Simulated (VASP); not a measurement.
# Rh (Fm-3m) in VASP: further runs, part 2 of 2

VASP 6.6.1. Earlier steps stand in the parts before.

### 3 Relaxation of cell and atoms, RPBE

This run uses another cell than the first one, of 13.67 Å³/atom.

Input file INCAR:

```
SYSTEM = Rh
ALGO = Fast ; EDIFF = 1E-6
EDIFFG = -0.05 ; ENCUT = 600
GGA = RP ; IBRION = 2
ISIF = 3 ; ISMEAR = 0
LASPH = .TRUE. ; LCHARG = .FALSE.
LREAL = .FALSE. ; LWAVE = .FALSE.
NELM = 100 ; NSW = 100
PREC = Accurate ; SIGMA = 0.1
```

Input file KPOINTS:

```
k-points
0
G
  8 8 8
  0 0 0
```

Input file POSCAR:

```
Rh
1.0
    0.0000000000      1.8978500000      1.8978500000
    1.8978500000      0.0000000000      1.8978500000
    1.8978500000      1.8978500000      0.0000000000
Rh
1
Direct
    0.0000000000      0.0000000000      0.0000000000
```

Potentials or basis: VASP PAW PBE potentials, release 64 (Rh_pv).

On the command line:

```bash
$ cat potpaw_PBE.64/Rh_pv/POTCAR > POTCAR
$ mpirun -np 1 vasp_std > vasp.out
```

OUTCAR:

```text
SYSTEM = Rh
   EDIFF = 1E-6
   EDIFFG = -0.05
   ENCUT = 600
   GGA = RP
   IBRION = 2
   ISIF = 3
   ISMEAR = 0
   LASPH = .TRUE.
   LREAL = .FALSE.
   NELM = 100
   NSW = 100
   PREC = Accurate

 ion  position               nearest neighbor table
   1  0.000  0.000  0.000-

  LATTYP: Found a face centered cubic cell.
 ALAT       =     3.7957000000

  Lattice vectors:

 A1 = (   0.0000000000,   1.8978500000,   1.8978500000)
 A2 = (   1.8978500000,   0.0000000000,   1.8978500000)
 A3 = (   1.8978500000,   1.8978500000,   0.0000000000)

Analysis of symmetry for initial positions (statically):
=====================================================================
 Subroutine PRICEL returns:
 Original cell was already a primitive cell.

 Routine SETGRP: Setting up the symmetry group for a
 face centered cubic supercell.

 Subroutine GETGRP returns: Found 48 space group operations
 (whereof 48 operations were pure point group operations)
 out of a pool of 48 trial point group operations.

The static configuration has the point symmetry O_h .

Analysis of symmetry for dynamics (positions and initial velocities):
=====================================================================
 Subroutine PRICEL returns:
 Original cell was already a primitive cell.

 Routine SETGRP: Setting up the symmetry group for a
 face centered cubic supercell.

 Subroutine GETGRP returns: Found 48 space group operations
 (whereof 48 operations were pure point group operations)
 out of a pool of 48 trial point group operations.

The dynamic configuration has the point symmetry O_h .

 Subroutine INISYM returns: Found 48 space group operations
 (whereof 48 operations are pure point group operations),
 and found     1 'primitive' translations

----------------------------------------------------------------------------------------

                                     Primitive cell

  volume of cell :      13.6715

  direct lattice vectors                    reciprocal lattice vectors
     0.000000000  1.897850000  1.897850000    -0.263456016  0.263456016  0.263456016
     1.897850000  0.000000000  1.897850000     0.263456016 -0.263456016  0.263456016
     1.897850000  1.897850000  0.000000000     0.263456016  0.263456016 -0.263456016

  length of vectors
     2.683965209  2.683965209  2.683965209     0.456319205  0.456319205  0.456319205

  position of ions in fractional coordinates (direct lattice)
     0.000000000  0.000000000  0.000000000

  ion indices of the primitive-cell ions
   primitive index   ion index
                 1           1

----------------------------------------------------------------------------------------

 KPOINTS: k-points

Automatic generation of k-mesh.
 Grid dimensions read from file:
 generate k-points for:    8    8    8

 Generating k-lattice:

  Cartesian coordinates                     Fractional coordinates (reciprocal lattice)
    -0.032932002  0.032932002  0.032932002     0.125000000  0.000000000  0.000000000
     0.032932002 -0.032932002  0.032932002     0.000000000  0.125000000  0.000000000
     0.032932002  0.032932002 -0.032932002     0.000000000  0.000000000  0.125000000

  Length of vectors
     0.057039901  0.057039901  0.057039901

[... 36 lines left out ...]
   number of dos      NEDOS =    301   number of ions     NIONS =      1
   total plane-waves  NPLWV =  13824
   dimension x,y,z NGX =    24 NGY =   24 NGZ =   24
   dimension x,y,z NGXF=    48 NGYF=   48 NGZF=   48
   ions per type =               1
   NGX,Y,Z   is equivalent  to a cutoff of  14.87, 14.87, 14.87 a.u.
   NGXF,Y,Z  is equivalent  to a cutoff of  29.73, 29.73, 29.73 a.u.
 SYSTEM =  Rh
   PREC   = accura    normal or accurate (medium, high low for compatibility)
   ISTART =      0    job   : 0-new  1-cont  2-samecut
   ICHARG =      2    charge: 1-file 2-atom 10-const
   ISPIN  =      1    spin polarized calculation?
   LNONCOLLINEAR =      F non collinear calculations
   LSORBIT =      F    spin-orbit coupling
   LASPH  =      T    aspherical Exc in radial PAW
   ENCUT  =  600.0 eV  44.10 Ry    6.64 a.u.   5.36  5.36  5.36*2*pi/ulx,y,z
   NELM   =    100;   NELMIN=  2; NELMDL= -5     # of ELM steps
   EDIFF  = 0.1E-05   stopping-criterion for ELM
   LREAL  =      F    real-space projection
   EDIFFG = -.5E-01   stopping-criterion for IOM
   NSW    =    100    number of steps for IOM
   IBRION =      2    ionic relax: 0-MD 1-quasi-New 2-CG
   NFREE  =      1    steps in history (QN), initial steepest desc. (CG)
   ISIF   =      3    stress and relaxation
   ISYM   =      2    0-nonsym 1-usesym 2-fastsym
   POTIM  = 0.5000    time-step for ionic-motion
   TEBEG  =    0.0;   TEEND  =   0.0 temperature during run
   PSTRESS=    0.0 pullay stress
   NELECT =      15.0000    total number of electrons
   NUPDOWN=      -1.0000    fix difference up-down
   EMIN   =  10.00;   EMAX   =-10.00  energy-range for DOS
   EFERMI =   0.00;   METHOD = LEGACY
   ISMEAR =     0;   SIGMA  =   0.10  broadening in eV -4-tet -1-fermi 0-gaus
   EFERMI_NEDOS =   21; number of points for ismear=-14 and -15
   IALGO  =     68    algorithm
   IMIX   =      4    mixing-type and parameters
     AMIX     =   0.40;   BMIX     =  1.00
     AMIX_MAG =   1.60;   BMIX_MAG =  1.00
  volume/ion in A,a.u.               =      13.67        92.26
  Fermi-wavevector in a.u.,A,eV,Ry     =   1.688496  3.190795 38.790465  2.851019
  Thomas-Fermi vector in A             =   2.770792
   LORBIT       =      0    0 simple, 1 ext, 2 COOP (PROOUT), +10 PAW based schemes
   GGA     = RP    functional components
   LHFCALC =     F    Hartree Fock is set to
   AEXX    =    0.0000 exact exchange contribution
   IVDW    =     0    specifies the selected vdW correction
   LEPSILON=     F    determine dielectric tensor
   LRPA    =     F    only Hartree local field effects (RPA)
 conjugate gradient relaxation of ions
 non-spin polarized calculation
 RMM-DIIS sequential band-by-band and
 Gauss-broadening in eV      SIGMA  =   0.10
  energy-cutoff  :      600.00
  volume of cell :       13.67
 maximum number of plane-waves:       469
 NGX is ok and might be reduce to    24
   NGX = 11   NGY = 11   NGZ = 11

--------------------------------------- Ionic step        1  -------------------------------------------

 number of electron      15.0000002 magnetization

 Free energy of the ion-electron system (eV)
  ---------------------------------------------------
  ext. energy  EPLUGINS =         0.00000000
  ---------------------------------------------------
  free energy    TOTEN  =        -6.56555717 eV

  energy without entropy =       -6.55614036  energy(sigma->0) =       -6.56084876

------------------------ aborting loop because EDIFF is reached ----------------------------------------

  FORCE on cell =-STRESS in cart. coord.  units (eV):
  Direction    XX          YY          ZZ          XY          YZ          ZX
  --------------------------------------------------------------------------------------
  -------------------------------------------------------------------------------------
  Total        1.1155619      1.1155619      1.1155619      0.0000000      0.0000000      0.0000000
  in kB      130.7340161    130.7340161    130.7340161      0.0000000      0.0000000      0.0000000
  external PRESSURE =     130.7340161 kB  Pullay stress =       0.0000000 kB
[... 22 lines left out ...]
--------------------------------------- Ionic step        2  -------------------------------------------

 number of electron      15.0000000 magnetization

 E-fermi :   9.4433     XC(G=0): -12.9619

 val. band max:        9.4222931384   @ k =  -0.3750   0.2500   0.0000
 cond. band min:       9.4875670482   @ k =   0.3750   0.0000   0.0000
 fundamental gap:      0.0652739097
 Fermi energy:         9.4433041752

 k-point     1 :       0.0000    0.0000    0.0000
  band No.  band energies     occupation
      1     -36.6757      2.00000
      2     -36.6757      2.00000
      3     -36.6757      2.00000
      4       2.5829      2.00000
      5       7.0133      2.00000
      6       7.0133      2.00000
      7       7.0133      2.00000
      8       8.6469      2.00000
      9       8.6469      2.00000
     10      25.4088      0.00000
     11      30.0682      0.00000
[... 356 lines left out ...]
--------------------------------------- Ionic step        3  -------------------------------------------

 number of electron      14.9999998 magnetization

 Free energy of the ion-electron system (eV)
  ---------------------------------------------------
  ext. energy  EPLUGINS =         0.00000000
  ---------------------------------------------------
  free energy    TOTEN  =        -6.59170168 eV

  energy without entropy =       -6.58112364  energy(sigma->0) =       -6.58641266

 E-fermi :  11.2135     XC(G=0): -13.6377

 val. band max:       11.1899696877   @ k =  -0.3750   0.2500   0.0000
 cond. band min:      11.2711918446   @ k =   0.3750   0.0000   0.0000
 fundamental gap:      0.0812221569
 Fermi energy:        11.2134732545

 k-point     1 :       0.0000    0.0000    0.0000
  band No.  band energies     occupation
      1     -35.0896      2.00000
      2     -35.0896      2.00000
      3     -35.0896      2.00000
      4       3.5934      2.00000
      5       8.3379      2.00000
      6       8.3379      2.00000
      7       8.3379      2.00000
      8      10.2783      2.00000
      9      10.2783      2.00000
     10      27.2008      0.00000
     11      32.4418      0.00000
[... 350 lines left out ...]
  FREE ENERGIE OF THE ION-ELECTRON SYSTEM (eV)
  ---------------------------------------------------
  free  energy   TOTEN  =        -6.5917016846 eV

  energy  without entropy=       -6.5811236353  energy(sigma->0) =       -6.58641266

 reached required accuracy - stopping structural energy minimisation
```

OSZICAR:

```text
N       E                     dE             d eps       ncg     rms          rms(c)
DAV:   1     0.125879306614E+03    0.12588E+03   -0.10155E+04   638   0.162E+03
DAV:   2    -0.522527395106E+01   -0.13110E+03   -0.12534E+03   650   0.413E+02
DAV:   3    -0.697933802166E+01   -0.17541E+01   -0.17482E+01   728   0.528E+01
[... 26 lines left out ...]
RMM:   6    -0.659168024607E+01    0.56146E-04   -0.82679E-04   644   0.427E-01    0.222E-02
RMM:   7    -0.659169652060E+01   -0.16275E-04   -0.21075E-04   667   0.212E-01    0.995E-03
RMM:   8    -0.659170046154E+01   -0.39409E-05   -0.41940E-05   646   0.958E-02    0.692E-03
RMM:   9    -0.659170215099E+01   -0.16895E-05   -0.12579E-05   529   0.522E-02    0.784E-03
RMM:  10    -0.659170168460E+01    0.46640E-06   -0.16304E-06   395   0.196E-02
   3 F= -.65917017E+01 E0= -.65864127E+01  d E =-.261445E-01
```

CONTCAR:

```text
Rh
   1.00000000000000
     0.0000000000000000    1.9300895786795034    1.9300895786795034
     1.9300895786795034    0.0000000000000000    1.9300895786795034
     1.9300895786795034    1.9300895786795034   -0.0000000000000000
  Rh
     1
Direct
     0.0000000000000000    0.0000000000000000    0.0000000000000000

  0.00000000E+00  0.00000000E+00  0.00000000E+00
```

It took 9.6 s on 1 thread of Intel Xeon Platinum 8488C (Sapphire Rapids), shared host; peak memory 0.15 GiB.

Results:

* Free energy: -6.5917 eV
* Relaxed volume: 14.38 Å³/atom
* Relaxed cell: a = 2.730 Å, b = 2.730 Å, c = 2.730 Å, α = 60.00°, β = 60.00°, γ = 60.00°
* Space group after relaxing (to 0.1 Å): Fm-3m (No. 225)
* Energy gained by relaxing: 26.1 meV/atom
* Ionic steps: 3
* Pressure after relaxing: -0.4 GPa
* Band gap on the k mesh: zero (an odd number of electrons leaves a band half filled)

Step by step:
```csv
step,energy change (eV),largest force (eV/Å),pressure (GPa),volume (Å³)
1,0.0000,0.0000,13.07,13.67
2,0.0845,0.0000,-19.22,16.00
3,-0.0261,0.0000,-0.45,14.38
```

Final structure:
```yaml
crystal:
  lattice:
    - [0.00000, 1.93009, 1.93009]
    - [1.93009, 0.00000, 1.93009]
    - [1.93009, 1.93009, 0.00000]
  atoms:
    - { symbol: Rh, position: [0.00000, 0.00000, 0.00000] }
```

Caveat: the PAW data sets were made with another functional, which shifts forces and pressure a little. RPBE and its kin give volumes clearly too large for solids.
